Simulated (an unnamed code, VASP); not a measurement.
# MoSe2: VASP beside the unnamed code, part 3 of 3

One calculation is typed for both programs; each brings its own data sets. How far apart do they land? The cell is taken from a series of runs on this material, whose earlier steps may have relaxed, scaled, displaced or heated it; both programs get it as it stands.

VASP 6.6.1 and the unnamed code.

So far: The starting structure; the unnamed code: zone-centre phonons, LDA; VASP: zone-centre phonons, LDA.

## (3) VASP: zone-centre phonons, LDA (continued)

Level of this step: LDA, no spin polarisation; plane waves and PAW (Mo_sv, Se) (VASP).

Numbers of over 12 decimals in the logs are rounded to 6 here.

Parts of OUTCAR (step 3):

```text
ion  position               nearest neighbor table
   1  0.333  0.667  0.250-   4 2.50   6 2.50   4 2.50   6 2.50   4 2.50   6 2.50
   2  0.667  0.333  0.750-   3 2.50   5 2.50   3 2.50   5 2.50   3 2.50   5 2.50
   3  0.333  0.667  0.620-   2 2.50   2 2.50   2 2.50
   4  0.667  0.333  0.120-   1 2.50   1 2.50   1 2.50
   5  0.333  0.667  0.880-   2 2.50   2 2.50   2 2.50
   6  0.667  0.333  0.380-   1 2.50   1 2.50   1 2.50

  LATTYP: Found a hexagonal cell.
 ALAT       =     3.2481580251
 C/A-ratio  =     3.9228954428

 Subroutine GETGRP returns: Found 24 space group operations
 (whereof 12 operations were pure point group operations)

The static configuration has the point symmetry D_3d.
 The point group associated with its full space group is D_6h.

 Found     38 irreducible k-points:

   k-points           NKPTS =     38   k-points in BZ     NKDIM =     38   number of bands    NBANDS=     32

   dimension x,y,z NGX =    24 NGY =   24 NGZ =   96
   dimension x,y,z NGXF=    48 NGYF=   48 NGZF=  192

   ENCUT  =  500.0 eV  36.75 Ry    6.06 a.u.   5.92  5.92 23.23*2*pi/ulx,y,z

   NELECT =      52.0000    total number of electrons

 k-points in reciprocal lattice and weights: Automatic mesh
   0.00000000  0.00000000  0.00000000       0.002
   0.08333333  0.00000000  0.00000000       0.014
   0.16666667  0.00000000  0.00000000       0.014
   0.25000000  0.00000000  0.00000000       0.014
   0.33333333  0.00000000  0.00000000       0.014
   0.41666667  0.00000000  0.00000000       0.014
   0.50000000  0.00000000  0.00000000       0.007
   0.08333333  0.08333333  0.00000000       0.014
   0.16666667  0.08333333  0.00000000       0.028
[...]
0.33333333  0.25000000  0.33333333       0.056
   0.33333333  0.33333333  0.33333333       0.009

 average (electrostatic) potential at core
       1 -74.9738       2 -74.9738       3 -57.6674       4 -57.6674       5 -57.6674
       6 -57.6674

  Total        0.3155289      0.3155289      0.4192019     -0.0000000      0.0000000      0.0000000
[...]
2    -0.00000     0.94404     0.00000
    3    -0.00000    -0.00000     0.59036

 Eigenvectors and eigenvalues of the dynamical matrix
 ----------------------------------------------------

   1 f  =   10.750637 THz    67.548248 2PiTHz  358.602667 cm-1    44.461044 meV
             X         Y         Z           dx          dy          dz
     -0.000000  1.875325  3.185546     0.000000    0.000000   -0.556954
      1.624079  0.937662  9.556638     0.000000    0.000000    0.556954
     -0.000000  1.875325  7.899356    -0.000000   -0.000000   -0.308060
      1.624079  0.937662  1.528264    -0.000000   -0.000000    0.308060
     -0.000000  1.875325 11.213920    -0.000000   -0.000000   -0.308060
      1.624079  0.937662  4.842828    -0.000000   -0.000000    0.308060

   2 f  =   10.641516 THz    66.862619 2PiTHz  354.962775 cm-1    44.009755 meV
             X         Y         Z           dx          dy          dz
     -0.000000  1.875325  3.185546    -0.000000   -0.000000    0.557800
      1.624079  0.937662  9.556638     0.000000    0.000000    0.557800
     -0.000000  1.875325  7.899356    -0.000000   -0.000000   -0.307294
      1.624079  0.937662  1.528264     0.000000    0.000000   -0.307294
     -0.000000  1.875325 11.213920    -0.000000   -0.000000   -0.307294
      1.624079  0.937662  4.842828     0.000000    0.000000   -0.307294

   3 f  =    8.700354 THz    54.665937 2PiTHz  290.212576 cm-1    35.981757 meV
             X         Y         Z           dx          dy          dz
     -0.000000  1.875325  3.185546    -0.506734    0.232943    0.000000
      1.624079  0.937662  9.556638    -0.506734    0.232943   -0.000000
     -0.000000  1.875325  7.899356     0.279279   -0.128383    0.000000
      1.624079  0.937662  1.528264     0.279279   -0.128383   -0.000000
     -0.000000  1.875325 11.213920     0.279279   -0.128383   -0.000000
      1.624079  0.937662  4.842828     0.279279   -0.128383   -0.000000

   4 f  =    8.700354 THz    54.665937 2PiTHz  290.212576 cm-1    35.981757 meV
             X         Y         Z           dx          dy          dz
     -0.000000  1.875325  3.185546    -0.232943   -0.506734   -0.000000
      1.624079  0.937662  9.556638    -0.232943   -0.506734    0.000000
     -0.000000  1.875325  7.899356     0.128383    0.279279   -0.000000
      1.624079  0.937662  1.528264     0.128383    0.279279    0.000000
     -0.000000  1.875325 11.213920     0.128383    0.279279   -0.000000
      1.624079  0.937662  4.842828     0.128383    0.279279    0.000000

   5 f  =    8.692929 THz    54.619284 2PiTHz  289.964903 cm-1    35.951050 meV
             X         Y         Z           dx          dy          dz
     -0.000000  1.875325  3.185546     0.507440   -0.233267   -0.000000
      1.624079  0.937662  9.556638    -0.507440    0.233267   -0.000000
     -0.000000  1.875325  7.899356     0.278638   -0.128088    0.000000
      1.624079  0.937662  1.528264    -0.278638    0.128088    0.000000
     -0.000000  1.875325 11.213920     0.278638   -0.128088   -0.000000
      1.624079  0.937662  4.842828    -0.278638    0.128088   -0.000000

   6 f  =    8.692929 THz    54.619284 2PiTHz  289.964903 cm-1    35.951050 meV
             X         Y         Z           dx          dy          dz
     -0.000000  1.875325  3.185546     0.233267    0.507440    0.000000
      1.624079  0.937662  9.556638    -0.233267   -0.507440    0.000000
     -0.000000  1.875325  7.899356     0.128088    0.278638   -0.000000
      1.624079  0.937662  1.528264    -0.128088   -0.278638    0.000000
     -0.000000  1.875325 11.213920     0.128088    0.278638   -0.000000
      1.624079  0.937662  4.842828    -0.128088   -0.278638   -0.000000

   7 f  =    7.418475 THz    46.611654 2PiTHz  247.453693 cm-1    30.680334 meV
             X         Y         Z           dx          dy          dz
     -0.000000  1.875325  3.185546     0.000000    0.000000    0.000000
      1.624079  0.937662  9.556638    -0.000000    0.000000    0.000000
     -0.000000  1.875325  7.899356     0.000000   -0.000000   -0.500000
      1.624079  0.937662  1.528264    -0.000000   -0.000000   -0.500000
     -0.000000  1.875325 11.213920     0.000000    0.000000    0.500000
      1.624079  0.937662  4.842828     0.000000    0.000000    0.500000

   8 f  =    7.336941 THz    46.099359 2PiTHz  244.734004 cm-1    30.343136 meV
             X         Y         Z           dx          dy          dz
     -0.000000  1.875325  3.185546     0.000000    0.000000    0.000000
      1.624079  0.937662  9.556638     0.000000   -0.000000    0.000000
     -0.000000  1.875325  7.899356    -0.000000    0.000000    0.500000
      1.624079  0.937662  1.528264    -0.000000   -0.000000   -0.500000
     -0.000000  1.875325 11.213920    -0.000000   -0.000000   -0.500000
      1.624079  0.937662  4.842828     0.000000    0.000000    0.500000

   9 f  =    5.146338 THz    32.335396 2PiTHz  171.663362 cm-1    21.283535 meV
             X         Y         Z           dx          dy          dz
     -0.000000  1.875325  3.185546     0.000000   -0.000000   -0.000000
      1.624079  0.937662  9.556638    -0.000000   -0.000000    0.000000
     -0.000000  1.875325  7.899356    -0.454300    0.208833    0.000000
      1.624079  0.937662  1.528264    -0.454300    0.208833   -0.000000
     -0.000000  1.875325 11.213920     0.454300   -0.208833    0.000000
      1.624079  0.937662  4.842828     0.454300   -0.208833   -0.000000

  10 f  =    5.146338 THz    32.335396 2PiTHz  171.663362 cm-1    21.283535 meV
             X         Y         Z           dx          dy          dz
     -0.000000  1.875325  3.185546    -0.000000   -0.000000   -0.000000
      1.624079  0.937662  9.556638     0.000000   -0.000000    0.000000
     -0.000000  1.875325  7.899356     0.208833    0.454300    0.000000
      1.624079  0.937662  1.528264     0.208833    0.454300   -0.000000
     -0.000000  1.875325 11.213920    -0.208833   -0.454300    0.000000
      1.624079  0.937662  4.842828    -0.208833   -0.454300   -0.000000

  11 f  =    5.092702 THz    31.998392 2PiTHz  169.874263 cm-1    21.061715 meV
             X         Y         Z           dx          dy          dz
     -0.000000  1.875325  3.185546    -0.000000   -0.000000    0.000000
      1.624079  0.937662  9.556638     0.000000   -0.000000    0.000000
     -0.000000  1.875325  7.899356    -0.454300    0.208834    0.000000
      1.624079  0.937662  1.528264     0.454300   -0.208834    0.000000
     -0.000000  1.875325 11.213920     0.454300   -0.208834    0.000000
      1.624079  0.937662  4.842828    -0.454300    0.208834    0.000000

  12 f  =    5.092702 THz    31.998392 2PiTHz  169.874263 cm-1    21.061715 meV
             X         Y         Z           dx          dy          dz
     -0.000000  1.875325  3.185546    -0.000000   -0.000000    0.000000
      1.624079  0.937662  9.556638     0.000000    0.000000   -0.000000
     -0.000000  1.875325  7.899356    -0.208834   -0.454300   -0.000000
      1.624079  0.937662  1.528264     0.208834    0.454300   -0.000000
     -0.000000  1.875325 11.213920     0.208834    0.454300   -0.000000
      1.624079  0.937662  4.842828    -0.208834   -0.454300   -0.000000

  13 f  =    1.350122 THz     8.483069 2PiTHz   45.035236 cm-1     5.583655 meV
             X         Y         Z           dx          dy          dz
     -0.000000  1.875325  3.185546    -0.000000    0.000000    0.435663
      1.624079  0.937662  9.556638     0.000000    0.000000   -0.435663
     -0.000000  1.875325  7.899356     0.000000    0.000000   -0.393826
      1.624079  0.937662  1.528264    -0.000000    0.000000    0.393826
     -0.000000  1.875325 11.213920     0.000000    0.000000   -0.393826
      1.624079  0.937662  4.842828    -0.000000    0.000000    0.393826
    [... 43 further lines ...]
     -0.000000  1.875325 11.213920     0.000000    0.000000    0.394424
      1.624079  0.937662  4.842828     0.000000    0.000000    0.394424

 MACROSCOPIC STATIC DIELECTRIC TENSOR IONIC CONTRIBUTION
 ------------------------------------------------------
           0.599473    -0.000000     0.000000
          -0.000000     0.599473    -0.000000
           0.000000    -0.000000     0.156704
 ------------------------------------------------------

 ELASTIC MODULI CONTR FROM IONIC RELAXATION (kBar)
 Direction    XX          YY          ZZ          XY          YZ          ZX
 --------------------------------------------------------------------------------
 XX        -404.4857   -237.7891   -860.5194      0.0000     -0.0000      0.0000
 YY        -237.7891   -404.4857   -860.5194      0.0000      0.0000     -0.0000
 ZZ        -860.5194   -860.5194  -2305.8471      0.0000     -0.0000      0.0000
 XY           0.0000      0.0000      0.0000    -83.3483     -0.0000     -0.0000
 YZ          -0.0000      0.0000     -0.0000     -0.0000  -1205.6443      0.0000
 ZX           0.0000     -0.0000      0.0000     -0.0000      0.0000  -1002.7666
 --------------------------------------------------------------------------------

 PIEZOELECTRIC TENSOR IONIC CONTR  for field in x, y, z        (C/m^2)
          XX          YY          ZZ          XY          YZ          ZX
  --------------------------------------------------------------------------------
  x    -0.00000     0.00000     0.00000    -0.00000     0.00000     0.00000
  y    -0.00000     0.00000    -0.00000    -0.00000    -0.00000     0.00000
  z     0.00000     0.00000     0.00000    -0.00000     0.00000    -0.00000
```

This run has no spin polarisation, so a moment on Mo, if there is one, isn't seen.

## (4) Side by side

Known differences besides the potentials themselves: fixed occupations in the unnamed code, narrow Gaussian smearing in VASP; VASP's response is taken on the typed mesh, the unnamed code refines its own for the field response alone; the data sets hold 92 valence electrons in the unnamed code (on its PAW soft_1 files) and 52 in VASP; the cutoff is 420 eV in the unnamed code and 500 eV in VASP; VASP's log shows a relativistic correction to its local exchange, the unnamed code's none. Total energies have different zeros and are not compared.

Compared:

```
                                     quantity  unnamed  VASP  difference
                                        ε∞ xx   16.75  16.77     -0.08 %
                                        ε∞ yy   16.75  16.77     -0.08 %
                                        ε∞ zz    8.80   8.83     -0.31 %
Born charge of Mo1 (mean of the diagonal) (e)   -1.64  -1.65       +0.02
Born charge of Se3 (mean of the diagonal) (e)    0.82   0.83       -0.01
                   optical mode 1 to 2 (cm⁻¹)    28.6   28.3        +0.3
                        optical mode 3 (cm⁻¹)    44.6   45.0        -0.4
                   optical mode 4 to 5 (cm⁻¹)   169.5  169.9     -0.24 %
                   optical mode 6 to 7 (cm⁻¹)   171.2  171.7     -0.25 %
                        optical mode 8 (cm⁻¹)   243.3  244.7     -0.58 %
                        optical mode 9 (cm⁻¹)   246.4  247.5     -0.43 %
                 optical mode 10 to 11 (cm⁻¹)   289.3  290.0     -0.24 %
                 optical mode 12 to 13 (cm⁻¹)   289.5  290.2     -0.25 %
                       optical mode 14 (cm⁻¹)   353.2  355.0     -0.51 %
                       optical mode 15 (cm⁻¹)   356.7  358.6     -0.54 %
```

Modes are paired by rising frequency, not by their patterns, so a pair may set unlike modes beside each other; they are those without the splitting of longitudinal modes.

## (5) Summary of results

```json
{"r.m.s. difference of the optical zone-centre modes, each program's sorted by frequency (zone-centre phonons, LDA)": "0.94 cm⁻¹", "difference in optical mode 8 (zone-centre phonons, LDA)": "-0.6 %"}
```

The r.m.s. difference of the optical zone-centre modes, each program's sorted by frequency is 0.94 cm⁻¹ (zone-centre phonons, LDA). The data sets hold unlike numbers of valence electrons (92 in the unnamed code and 52 in VASP), so part of the differences may come from the potentials. Among the rows given in per cent, the largest difference of the zone-centre phonons, LDA pair is in optical mode 8, -0.6 %. How closely two codes agree says nothing of how well the functional describes the real material.

What the underlying runs cost (LDA, MoSe2, 6 atoms, k-mesh 12×12×3), on shared hosts:

| program | run | cutoff | hardware | wall time |
| --- | --- | --- | --- | --- |
| VASP | DFPT phonons and dielectric response | 500 eV | 2 MPI ranks of Intel Xeon Platinum 8375C at 2.90GHz (Ice Lake) | not given |
| unnamed code | DFPT phonons | 420 eV | 4 threads of Arm Neoverse V1 | 4.2 min |

[Lines on the potential files, build, host, timing and source positions are cut from VASP's logs without a mark.]

[Logs are printed without paths, hosts, clocks, repeated set-up lines and the standing remarks that a program may print on its own settings, such as how far it seeks lower states.]

[Hosts, paths, dates, database ids (printed as entryN), source tags and the programs' standing remarks are cut or masked in the printed files.]

[VASP runs that did not converge can be left out without a line of their own.]
